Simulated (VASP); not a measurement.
# SrO: thermal expansion, part 3 of 3

Wanted: volume, bulk modulus and heat capacity of SrO against temperature. The start is a cell from a database of measured crystal structures.

VASP 6.6.1; PBEsol; plane waves and PAW (Sr_sv, O).

So far. Step 10 (Static energy at fixed volume, volume scale 0.98): Little changed from the start: no atom moved by 0.005 Å and no cell edge by 0.1 %.

The database entry behind the starting cell differs from later determinations by our own check (about 0.5 % short), so it need not match the best structure at ambient conditions.

### 17. Side by side (continued)

The runs together. Table of vibrational free energy by temperature; values in meV/atom:

```
temperature (K)   0.98      1   1.02    1.04   1.06   1.08
              0   41.8   40.4   39.1    37.8   36.6   35.3
             80   40.5   39.1   37.7    36.3   34.9   33.5
            160   32.5   30.7   28.9    27.1   25.2   23.3
            280   7.31   4.67   2.01  -0.731  -3.59  -6.49
            360  -16.3  -19.6  -22.9   -26.3  -29.8  -33.5
            440  -44.3  -48.2  -52.1   -56.2  -60.4  -64.8
            520  -75.8  -80.3  -84.9   -89.7  -94.7  -99.8
            640   -129   -134   -140    -146   -152   -158
            720   -167   -173   -180    -186   -193   -200
            800   -208   -215   -222    -229   -237   -244
            880   -251   -258   -266    -274   -282   -291
            960   -295   -304   -312    -320   -330   -339
           1080   -366   -375   -384    -394   -404   -414
           1160   -414   -424   -434    -444   -455   -467
           1240   -464   -475   -486    -497   -508   -520
```

### 18. Thermal expansion

This step: quasi-harmonic approximation, PBEsol, no electronic free energy; plane waves and PAW (VASP 6.6.1).

At each temperature the sum of static and vibrational free energy is fitted against volume; its minimum is the volume at that temperature.

No new run; the numbers come from the runs before.

This step gave:

- volume expansion 300: 44.31 1e-6/K
- volume 300: 17.19 Å³/atom
- bulk modulus 300: 85.18 GPa
- heat capacity p 300: 23.14 J/K/mol of atoms
- static volume: 16.93 Å³/atom

The volume by temperature:

```
temperature (K)  volume (Å³/atom)
              0              17.1
             40              17.1
             60              17.1
            100              17.1
            140              17.1
            180              17.1
            200              17.1
            240              17.1
            280              17.2
            320              17.2
            340              17.2
            380              17.3
            420              17.3
            440              17.3
            480              17.3
            520              17.4
            560              17.4
            580              17.4
            620              17.5
            660              17.5
            680              17.5
            720              17.6
            760              17.6
            800              17.7
            820              17.7
            860              17.7
            900              17.8
            940              17.8
            960              17.8
           1000              17.9
```

Table of volume expansion coefficient by temperature:

```
temperature (K)  volume expansion coefficient (1e-6/K)
             40                                   5.75
             80                                   17.1
            140                                   31.0
            180                                   36.2
            220                                   39.7
            260                                   42.3
            320                                   45.2
            360                                   46.7
            400                                   48.1
            460                                   50.1
            500                                   51.3
            540                                   52.5
            580                                   53.7
            640                                   55.5
            680                                   56.7
            720                                   57.9
            780                                   59.9
            820                                   61.2
            860                                   62.6
            900                                   64.0
            960                                   66.3
           1000                                   67.4
```

Isothermal bulk modulus against temperature:

```
temperature (K)  isothermal bulk modulus (GPa)
              0                           91.3
             40                           91.2
            100                           90.3
            140                           89.4
            200                           87.9
            240                           86.8
            280                           85.7
            340                           84.1
            380                           83.0
            420                           81.9
            480                           80.2
            520                           79.1
            580                           77.4
            620                           76.2
            660                           75.1
            720                           73.4
            760                           72.2
            800                           71.0
            860                           69.2
            900                           68.1
            960                           66.3
           1000                           65.1
```

Heat capacity against temperature; values in J/K/mol of atoms:

```
temperature (K)     Cp     Cv
              0      0      0
             20  0.375  0.375
             60   6.57   6.56
             80   9.95   9.92
            100   12.8   12.8
            140   17.0   16.8
            160   18.4   18.2
            180   19.6   19.3
            220   21.2   20.9
            240   21.8   21.5
            280   22.8   22.3
            300   23.1   22.6
            320   23.5   22.9
            360   24.0   23.3
            380   24.2   23.5
            400   24.4   23.6
            440   24.7   23.8
            460   24.9   23.9
            480   25.0   24.0
            520   25.3   24.1
            540   25.4   24.2
            560   25.5   24.3
            600   25.8   24.3
            620   25.9   24.4
            640   26.0   24.4
            680   26.2   24.5
            700   26.3   24.5
            720   26.4   24.5
            760   26.6   24.6
            780   26.7   24.6
            820   26.9   24.6
            840   27.0   24.6
            860   27.2   24.7
            900   27.4   24.7
            920   27.5   24.7
            940   27.6   24.7
            980   27.8   24.7
           1000   27.9   24.7
```

### 19. What came out

* volume expansion at 300 K: 44.3 1e-6/K
* volume at 300 K: 17.2 Å³/atom
* bulk modulus at 300 K: 85.2 GPa
* heat capacity at constant pressure, 300 K: 23.1 J/K/mol of atoms

In words: The volume grows by 44.3 millionths per kelvin at 300 K, and lies 1.5 % above the static minimum there. The vibrational free energies scatter by 0.02 meV/atom about their fit near 300 K. A fit linear in ln V would give 44.5 millionths per kelvin and 88.5 GPa at 300 K, which shows how far the choice of fit matters. Phonon-phonon terms beyond the change with volume are left out, and the supercell is small, so the curves are least sure at high temperature.

Measured cost of this study's runs, whether or not they are used above (VASP, PBEsol, SrO, cutoff 520 eV), all on 12 MPI ranks of AMD EPYC 9R45 (Zen 5), shared host:

| run | atoms | k-mesh | supercell | runs | wall time |
| --- | --- | --- | --- | --- | --- |
| cell relaxation | 2 | 11×11×11 | – | 8 | 3.4 to 6.8 s each |
| finite displacements | 54 in the unit cell | 2×2×2 | 3×3×3 | 6 | 14 to 17 min each |

[Lines on the potential files, build, host, timing and source positions are cut from VASP's logs without a mark.]

[Logs are printed without paths, hosts, clocks, repeated set-up lines and the standing remarks that a program may print on its own settings, such as how far it seeks lower states.]

[Hosts, paths, dates, database ids (printed as entryN), source tags and the programs' standing remarks are cut or masked in the printed files.]

[In band tables of VASP the shares of atoms and orbitals are scaled to a sum of 1 inside the atoms' spheres.]
